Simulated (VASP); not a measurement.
# La3Ga (Pm-3m) in VASP: a series of runs

The runs below take La3Ga through single point, with PBEsol.

Everything below comes from runs of VASP 6.6.1. Logs are shortened: lines on timing, memory, paths and dates and some standing lists are left out, and cuts for length are marked.

### Step 1. Starting point

Symmetry: Pm-3m, No. 221, cubic system. Conventional cell: a = 4.931 Å, b = 4.931 Å, c = 4.931 Å, α = 90.00°, β = 90.00°, γ = 90.00°. La (site symmetry 4/mmm) is surrounded by 8 La at 3.49 Å and 4 Ga at 3.49 Å. Ga (site symmetry m-3m) has 12 La at 3.49 Å as nearest neighbours.

The cell comes from a database or a generator and needn't be the stable form of this composition.

### Step 2. Single point, PBEsol

INCAR reads:

```
PREC     = Accurate       # precision mode
ENCUT    = 520            # plane-wave cutoff, eV
EDIFF    = 1E-6           # SCF threshold, eV
ISMEAR   = -1             # smearing method
SIGMA    = 0.05           # smearing width, eV
LREAL    = F              # projectors in reciprocal space
LASPH    = T              # aspherical terms in the spheres
NELM     = 100            # most SCF steps
ALGO     = Normal         # electronic algorithm
ISIF     = 2              # what is computed and relaxed
LWAVE    = F              # write WAVECAR
LCHARG   = F              # write CHGCAR
GGA      = PS             # functional
NBANDS   = 31             # bands
```

KPOINTS reads:

```
regular mesh
0
Gamma
  5 5 5
```

POSCAR reads:

```
La3Ga
1.0
    4.9306825700      0.0000000000      0.0000000000
    0.0000000000      4.9306825700      0.0000000000
    0.0000000000      0.0000000000      4.9306825700
La Ga
3 1
Direct
    0.0000000000      0.5000000000      0.5000000000
    0.5000000000      0.5000000000      0.0000000000
    0.5000000000      0.0000000000      0.5000000000
    0.0000000000      0.0000000000      0.0000000000
```

Potentials or basis: VASP PAW PBE potentials, release 64 (La, Ga_d).

Started as:

```console
> cat potpaw_PBE.64/La/POTCAR potpaw_PBE.64/Ga_d/POTCAR > POTCAR
> mpirun -np 1 vasp_std > vasp.out
```

OUTCAR:

```text
PREC = Accurate
   ENCUT = 520
   EDIFF = 1E-6
   ISMEAR = -1
   LREAL = F
   LASPH = T
   NELM = 100
   ISIF = 2
   GGA = PS

 ion  position               nearest neighbor table
   1  0.000  0.500  0.500-   2 3.49   3 3.49   2 3.49   3 3.49   2 3.49   3 3.49   2 3.49   3 3.49

   2  0.500  0.500  0.000-   1 3.49   3 3.49   1 3.49   3 3.49   3 3.49   3 3.49   1 3.49   1 3.49

   3  0.500  0.000  0.500-   1 3.49   2 3.49   2 3.49   1 3.49   2 3.49   2 3.49   1 3.49   1 3.49

   4  0.000  0.000  0.000-

  LATTYP: Found a simple cubic cell.
 ALAT       =     4.9306825700

  Lattice vectors:

 A1 = (   4.9306825700,   0.0000000000,   0.0000000000)
 A2 = (   0.0000000000,   4.9306825700,   0.0000000000)
 A3 = (   0.0000000000,   0.0000000000,   4.9306825700)

Analysis of symmetry for initial positions (statically):
=====================================================================
 Subroutine PRICEL returns:
 Original cell was already a primitive cell.

 Routine SETGRP: Setting up the symmetry group for a
 simple cubic supercell.

 Subroutine GETGRP returns: Found 48 space group operations
 (whereof 48 operations were pure point group operations)
 out of a pool of 48 trial point group operations.

The static configuration has the point symmetry O_h .

Analysis of symmetry for dynamics (positions and initial velocities):
=====================================================================
 Subroutine PRICEL returns:
 Original cell was already a primitive cell.

 Routine SETGRP: Setting up the symmetry group for a
 simple cubic supercell.

 Subroutine GETGRP returns: Found 48 space group operations
 (whereof 48 operations were pure point group operations)
 out of a pool of 48 trial point group operations.

The dynamic configuration has the point symmetry O_h .

 Subroutine INISYM returns: Found 48 space group operations
 (whereof 48 operations are pure point group operations),
 and found     1 'primitive' translations

----------------------------------------------------------------------------------------

                                     Primitive cell

  volume of cell :     119.8729

  direct lattice vectors                    reciprocal lattice vectors
     4.930682570  0.000000000  0.000000000     0.202811677  0.000000000  0.000000000
     0.000000000  4.930682570  0.000000000     0.000000000  0.202811677  0.000000000
     0.000000000  0.000000000  4.930682570     0.000000000  0.000000000  0.202811677

  length of vectors
     4.930682570  4.930682570  4.930682570     0.202811677  0.202811677  0.202811677

  position of ions in fractional coordinates (direct lattice)
     0.000000000  0.500000000  0.500000000
     0.500000000  0.500000000  0.000000000
     0.500000000  0.000000000  0.500000000
     0.000000000  0.000000000  0.000000000

  ion indices of the primitive-cell ions
   primitive index   ion index
                 1           1
                 2           2
                 3           3
                 4           4

----------------------------------------------------------------------------------------

 KPOINTS: regular mesh

Automatic generation of k-mesh.
 Grid dimensions read from file:
 generate k-points for:    5    5    5

 Generating k-lattice:

  Cartesian coordinates                     Fractional coordinates (reciprocal lattice)
     0.040562335  0.000000000  0.000000000     0.200000000  0.000000000  0.000000000
     0.000000000  0.040562335  0.000000000     0.000000000  0.200000000  0.000000000
     0.000000000  0.000000000  0.040562335     0.000000000  0.000000000  0.200000000

  Length of vectors
     0.040562335  0.040562335  0.040562335

  Shift w.r.t. Gamma in fractional coordinates (k-lattice)
     0.000000000  0.000000000  0.000000000

 Subroutine IBZKPT returns following result:
 ===========================================

 Found     10 irreducible k-points:

 Following reciprocal coordinates:
            Coordinates               Weight
  0.000000  0.000000  0.000000      1.000000
  0.200000  0.000000  0.000000      6.000000
  0.400000  0.000000  0.000000      6.000000
  0.200000  0.200000  0.000000     12.000000
  0.400000  0.200000  0.000000     24.000000
  0.400000  0.400000  0.000000     12.000000
  0.200000  0.200000  0.200000      8.000000
  0.400000  0.200000  0.200000     24.000000
  0.400000  0.400000  0.200000     24.000000
  0.400000  0.400000  0.400000      8.000000
   k-points           NKPTS =     10   k-points in BZ     NKDIM =     10   number of bands    NBANDS=     31
   number of dos      NEDOS =    301   number of ions     NIONS =      4
   total plane-waves  NPLWV =  64000
   dimension x,y,z NGX =    40 NGY =   40 NGZ =   40
   dimension x,y,z NGXF=    80 NGYF=   80 NGZF=   80
   ions per type =               3   1
   NGX,Y,Z   is equivalent  to a cutoff of  13.49, 13.49, 13.49 a.u.
   NGXF,Y,Z  is equivalent  to a cutoff of  26.97, 26.97, 26.97 a.u.
 SYSTEM =  unknown system
   PREC   = accura    normal or accurate (medium, high low for compatibility)
   ISTART =      0    job   : 0-new  1-cont  2-samecut
   ICHARG =      2    charge: 1-file 2-atom 10-const
   ISPIN  =      1    spin polarized calculation?
   LNONCOLLINEAR =      F non collinear calculations
   LSORBIT =      F    spin-orbit coupling
   LASPH  =      T    aspherical Exc in radial PAW
   ENCUT  =  520.0 eV  38.22 Ry    6.18 a.u.   9.17  9.17  9.17*2*pi/ulx,y,z
   NELM   =    100;   NELMIN=  2; NELMDL= -5     # of ELM steps
   EDIFF  = 0.1E-05   stopping-criterion for ELM
   LREAL  =      F    real-space projection
   EDIFFG = 0.1E-04   stopping-criterion for IOM
   NSW    =      0    number of steps for IOM
   IBRION =     -1    ionic relax: 0-MD 1-quasi-New 2-CG
   NFREE  =      0    steps in history (QN), initial steepest desc. (CG)
   ISIF   =      2    stress and relaxation
   ISYM   =      2    0-nonsym 1-usesym 2-fastsym
   POTIM  = 0.5000    time-step for ionic-motion
   TEBEG  =    0.0;   TEEND  =   0.0 temperature during run
   PSTRESS=    0.0 pullay stress
   NELECT =      46.0000    total number of electrons
   NUPDOWN=      -1.0000    fix difference up-down
   EMIN   =  10.00;   EMAX   =-10.00  energy-range for DOS
   EFERMI =   0.00;   METHOD = LEGACY
   ISMEAR =    -1;   SIGMA  =   0.05  broadening in eV -4-tet -1-fermi 0-gaus
   EFERMI_NEDOS =   21; number of points for ismear=-14 and -15
   IALGO  =     38    algorithm
   IMIX   =      4    mixing-type and parameters
     AMIX     =   0.40;   BMIX     =  1.00
     AMIX_MAG =   1.60;   BMIX_MAG =  1.00
  volume/ion in A,a.u.               =      29.97       202.24
  Fermi-wavevector in a.u.,A,eV,Ry     =   1.189653  2.248119 19.255984  1.415275
  Thomas-Fermi vector in A             =   2.325756
   LORBIT       =      0    0 simple, 1 ext, 2 COOP (PROOUT), +10 PAW based schemes
   GGA     = PS    functional components
   LHFCALC =     F    Hartree Fock is set to
   AEXX    =    0.0000 exact exchange contribution
   IVDW    =     0    specifies the selected vdW correction
   LEPSILON=     F    determine dielectric tensor
   LRPA    =     F    only Hartree local field effects (RPA)
 non-spin polarized calculation
  energy-cutoff  :      520.00
  volume of cell :      119.87
 maximum number of plane-waves:      3243
 NGX is ok and might be reduce to    40
   NGX = 19   NGY = 19   NGZ = 19

 number of electron      45.9999983 magnetization

 Free energy of the ion-electron system (eV)
  ---------------------------------------------------
  ext. energy  EPLUGINS =         0.00000000
  ---------------------------------------------------
  free energy    TOTEN  =       -20.50587523 eV

  energy without entropy =      -20.45895514  energy(sigma->0) =      -20.48241518

 E-fermi :   8.0433     XC(G=0): -10.2496

 val. band max:        7.9442043631   @ k =   0.4000   0.4000   0.2000
 cond. band min:       8.0831559249   @ k =   0.4000   0.2000   0.2000
 fundamental gap:      0.1389515617
 Fermi energy:         8.0433373335

 k-point     1 :       0.0000    0.0000    0.0000
  band No.  band energies     occupation
      1     -24.7656      2.00000
      2     -24.3300      2.00000
      3     -24.3300      2.00000
      4      -9.1205      2.00000
      5      -9.1205      2.00000
      6      -9.1205      2.00000
[... 23 lines left out ...]
     30      10.0346      0.00000
     31      10.0526      0.00000

 k-point     2 :       0.2000    0.0000    0.0000
  band No.  band energies     occupation
      1     -24.7303      2.00000
      2     -24.3677      2.00000
      3     -24.3293      2.00000
      4      -9.0427      2.00000
      5      -9.0427      2.00000
      6      -9.0005      2.00000
[... 23 lines left out ...]
     30      10.0414      0.00000
     31      10.0575      0.00000

 k-point     3 :       0.4000    0.0000    0.0000
  band No.  band energies     occupation
      1     -24.6473      2.00000
      2     -24.4546      2.00000
      3     -24.3281      2.00000
      4      -8.8763      2.00000
      5      -8.8763      2.00000
      6      -8.6618      2.00000
[... 23 lines left out ...]
     30       9.8498      0.00000
     31       9.8658      0.00000

 k-point     4 :       0.2000    0.2000    0.0000
  band No.  band energies     occupation
      1     -24.6973      2.00000
      2     -24.3811      2.00000
      3     -24.3495      2.00000
      4      -9.1095      2.00000
      5      -8.9616      2.00000
      6      -8.7750      2.00000
[... 159 lines left out ...]
     30       9.8253      0.00000
     31       9.9848      0.00000

 k-point     9 :       0.4000    0.4000    0.2000
  band No.  band energies     occupation
      1     -24.5347      2.00000
      2     -24.4608      2.00000
      3     -24.4294      2.00000
      4      -9.3443      2.00000
      5      -8.9317      2.00000
      6      -8.6749      2.00000
[... 23 lines left out ...]
     30       9.8681      0.00000
     31       9.9387      0.00000

 k-point    10 :       0.4000    0.4000    0.4000
  band No.  band energies     occupation
      1     -24.5015      2.00000
      2     -24.4591      2.00000
      3     -24.4591      2.00000
      4      -9.6027      2.00000
      5      -8.9308      2.00000
      6      -8.9125      2.00000
[... 23 lines left out ...]
     30       9.9249      0.00000
     31       9.9555      0.00000

------------------------ aborting loop because EDIFF is reached ----------------------------------------

  FORCE on cell =-STRESS in cart. coord.  units (eV):
  Direction    XX          YY          ZZ          XY          YZ          ZX
  --------------------------------------------------------------------------------------
  -------------------------------------------------------------------------------------
  Total       -1.6727928     -1.6727928     -1.6727928     -0.0000000      0.0000000     -0.0000000
  in kB      -22.3579306    -22.3579306    -22.3579306     -0.0000000      0.0000000     -0.0000000
  external PRESSURE =     -22.3579306 kB  Pullay stress =       0.0000000 kB

 VOLUME and BASIS-vectors are now :
 -----------------------------------------------------------------------------
  energy-cutoff  :      520.00
  volume of cell :      119.87
      direct lattice vectors                 reciprocal lattice vectors
     4.930682570  0.000000000  0.000000000     0.202811677  0.000000000  0.000000000
     0.000000000  4.930682570  0.000000000     0.000000000  0.202811677  0.000000000
     0.000000000  0.000000000  4.930682570     0.000000000  0.000000000  0.202811677

 POSITION                                       TOTAL-FORCE (eV/Angst)
 -----------------------------------------------------------------------------------
      0.00000      2.46534      2.46534         0.000000      0.000000      0.000000
      2.46534      2.46534      0.00000         0.000000      0.000000      0.000000
      2.46534      0.00000      2.46534         0.000000      0.000000      0.000000
      0.00000      0.00000      0.00000         0.000000      0.000000      0.000000
 -----------------------------------------------------------------------------------
    total drift:                                0.000000     -0.000000     -0.000000

  FREE ENERGIE OF THE ION-ELECTRON SYSTEM (eV)
  ---------------------------------------------------
  free  energy   TOTEN  =       -20.5058752286 eV

  energy  without entropy=      -20.4589551403  energy(sigma->0) =      -20.48241518
```

It took 94 s on 1 thread of Intel Xeon Platinum 8375C at 2.90GHz (Ice Lake), shared host; peak memory 0.26 GiB.

Results:

```yaml
Free_energy: -20.5059 eV
Pressure: -2.2 GPa
Band_gap_on_the_k_mesh: none (metal or under the smearing width)
```

Levels at points of the mesh, in eV from the Fermi level:
```csv
k point,band 20,band 21,band 22,band 23,band 24,band 25,band 26,band 27
"(0.00, 0.00, 0.00)",-1.07,-1.07,-1.05,-1.05,-1.05,0.78,0.78,0.78
```

Caveat: the PAW data sets were made with another functional, which shifts forces and pressure a little. Spin-orbit coupling is left out, which matters for the levels of La.

### Step 3. Single point, PBEsol

INCAR reads:

```
SYSTEM = La3Ga
  PREC = Accurate
  ENCUT = 520
  EDIFF = 1E-6
  ISMEAR = -1
  SIGMA = 0.05
  LREAL = .False.
  LASPH = .True.
  NELM = 100
  ALGO = Normal
  ISIF = 2
  LWAVE = .False.
  LCHARG = .False.
  GGA = PS
  NBANDS = 31
```

KPOINTS reads:

```
regular mesh
0
Gamma
  5 5 5
  0 0 0
```

POSCAR is that of step 2.

Potentials or basis: VASP PAW PBE potentials, release 64 (La, Ga_d).

Started as:

```console
> cat potpaw_PBE.64/La/POTCAR potpaw_PBE.64/Ga_d/POTCAR > POTCAR
> mpirun -np 1 vasp_std > vasp.out
```

OUTCAR:

```text
SYSTEM = La3Ga
   PREC = Accurate
   ENCUT = 520
   EDIFF = 1E-6
   ISMEAR = -1
   LREAL = .False.
   LASPH = .True.
   NELM = 100
   ISIF = 2
   GGA = PS

 ion  position               nearest neighbor table
   1  0.000  0.500  0.500-   2 3.49   3 3.49   2 3.49   3 3.49   2 3.49   3 3.49   2 3.49   3 3.49

   2  0.500  0.500  0.000-   1 3.49   3 3.49   1 3.49   3 3.49   3 3.49   3 3.49   1 3.49   1 3.49

   3  0.500  0.000  0.500-   1 3.49   2 3.49   2 3.49   1 3.49   2 3.49   2 3.49   1 3.49   1 3.49

   4  0.000  0.000  0.000-

  LATTYP: Found a simple cubic cell.
 ALAT       =     4.9306825700

  Lattice vectors:

 A1 = (   4.9306825700,   0.0000000000,   0.0000000000)
 A2 = (   0.0000000000,   4.9306825700,   0.0000000000)
 A3 = (   0.0000000000,   0.0000000000,   4.9306825700)

Analysis of symmetry for initial positions (statically):
=====================================================================
 Subroutine PRICEL returns:
 Original cell was already a primitive cell.

[... 155 lines left out ...]
  free energy    TOTEN  =       -20.50587523 eV

  energy without entropy =      -20.45895514  energy(sigma->0) =      -20.48241518

 E-fermi :   8.0433     XC(G=0): -10.2496

 val. band max:        7.9442043631   @ k =   0.4000   0.4000   0.2000
 cond. band min:       8.0831559249   @ k =   0.4000   0.2000   0.2000
 fundamental gap:      0.1389515617
 Fermi energy:         8.0433373335

 k-point     1 :       0.0000    0.0000    0.0000
  band No.  band energies     occupation
      1     -24.7656      2.00000
      2     -24.3300      2.00000
      3     -24.3300      2.00000
      4      -9.1205      2.00000
      5      -9.1205      2.00000
      6      -9.1205      2.00000
[... 329 lines left out ...]
     30       9.9249      0.00000
     31       9.9555      0.00000

------------------------ aborting loop because EDIFF is reached ----------------------------------------

  FORCE on cell =-STRESS in cart. coord.  units (eV):
  Direction    XX          YY          ZZ          XY          YZ          ZX
  --------------------------------------------------------------------------------------
  -------------------------------------------------------------------------------------
  Total       -1.6727928     -1.6727928     -1.6727928     -0.0000000      0.0000000     -0.0000000
  in kB      -22.3579306    -22.3579306    -22.3579306     -0.0000000      0.0000000     -0.0000000
  external PRESSURE =     -22.3579306 kB  Pullay stress =       0.0000000 kB

 VOLUME and BASIS-vectors are now :
 -----------------------------------------------------------------------------
  energy-cutoff  :      520.00
  volume of cell :      119.87
      direct lattice vectors                 reciprocal lattice vectors
     4.930682570  0.000000000  0.000000000     0.202811677  0.000000000  0.000000000
     0.000000000  4.930682570  0.000000000     0.000000000  0.202811677  0.000000000
     0.000000000  0.000000000  4.930682570     0.000000000  0.000000000  0.202811677

 POSITION                                       TOTAL-FORCE (eV/Angst)
 -----------------------------------------------------------------------------------
      0.00000      2.46534      2.46534         0.000000      0.000000      0.000000
      2.46534      2.46534      0.00000         0.000000      0.000000      0.000000
      2.46534      0.00000      2.46534         0.000000      0.000000      0.000000
      0.00000      0.00000      0.00000         0.000000      0.000000      0.000000
 -----------------------------------------------------------------------------------
    total drift:                                0.000000     -0.000000     -0.000000

  FREE ENERGIE OF THE ION-ELECTRON SYSTEM (eV)
  ---------------------------------------------------
  free  energy   TOTEN  =       -20.5058752286 eV

  energy  without entropy=      -20.4589551403  energy(sigma->0) =      -20.48241518
```

OSZICAR:

```text
N       E                     dE             d eps       ncg     rms          rms(c)
DAV:   1     0.534723726685E+03    0.53472E+03   -0.16990E+04   636   0.224E+03
DAV:   2     0.101316973559E+03   -0.43341E+03   -0.41904E+03   940   0.467E+02
DAV:   3    -0.430239392893E+01   -0.10562E+03   -0.10313E+03   916   0.234E+02
DAV:   4    -0.185072946612E+02   -0.14205E+02   -0.13409E+02  1176   0.833E+01
DAV:   5    -0.204825759395E+02   -0.19753E+01   -0.19261E+01  1200   0.317E+01    0.533E+00
DAV:   6    -0.204945552218E+02   -0.11979E-01   -0.36587E+00  1088   0.140E+01    0.256E+00
DAV:   7    -0.205010672667E+02   -0.65120E-02   -0.66096E-01  1240   0.638E+00    0.911E-01
DAV:   8    -0.205028087363E+02   -0.17415E-02   -0.10809E-01  1240   0.242E+00    0.243E-01
DAV:   9    -0.205045822549E+02   -0.17735E-02   -0.21250E-02  1240   0.114E+00    0.135E-01
DAV:  10    -0.205055103375E+02   -0.92808E-03   -0.73698E-03  1216   0.540E-01    0.475E-02
DAV:  11    -0.205057329198E+02   -0.22258E-03   -0.18694E-03  1240   0.284E-01    0.281E-02
DAV:  12    -0.205058547630E+02   -0.12184E-03   -0.10826E-03  1144   0.170E-01    0.119E-02
DAV:  13    -0.205058705557E+02   -0.15793E-04   -0.19767E-04  1216   0.872E-02    0.123E-03
DAV:  14    -0.205058739485E+02   -0.33928E-05   -0.34472E-05   936   0.369E-02    0.250E-03
DAV:  15    -0.205058755220E+02   -0.15735E-05   -0.17486E-05   952   0.263E-02    0.278E-03
DAV:  16    -0.205058752286E+02    0.29339E-06   -0.33699E-06   840   0.161E-02
   1 F= -.20505875E+02 E0= -.20482415E+02  d E =-.469201E-01
```

It took 99 s on 1 thread of Intel Xeon Platinum 8375C at 2.90GHz (Ice Lake), shared host; peak memory 0.26 GiB.

Results:

```yaml
Free_energy: -20.5059 eV
Pressure: -2.2 GPa
Band_gap_on_the_k_mesh: none (metal or under the smearing width)
```

Levels at points of the mesh, in eV from the Fermi level:
| k point | band 19 | band 20 | band 21 | band 22 | band 23 | band 24 | band 25 | band 26 | band 27 | band 28 |
| --- | --- | --- | --- | --- | --- | --- | --- | --- | --- | --- |
| (0.00, 0.00, 0.00) | -2.83 | -1.07 | -1.07 | -1.05 | -1.05 | -1.05 | 0.78 | 0.78 | 0.78 | 1.55 |

Caveat: the PAW data sets were made with another functional, which shifts forces and pressure a little. Spin-orbit coupling is left out, which matters for the levels of La.
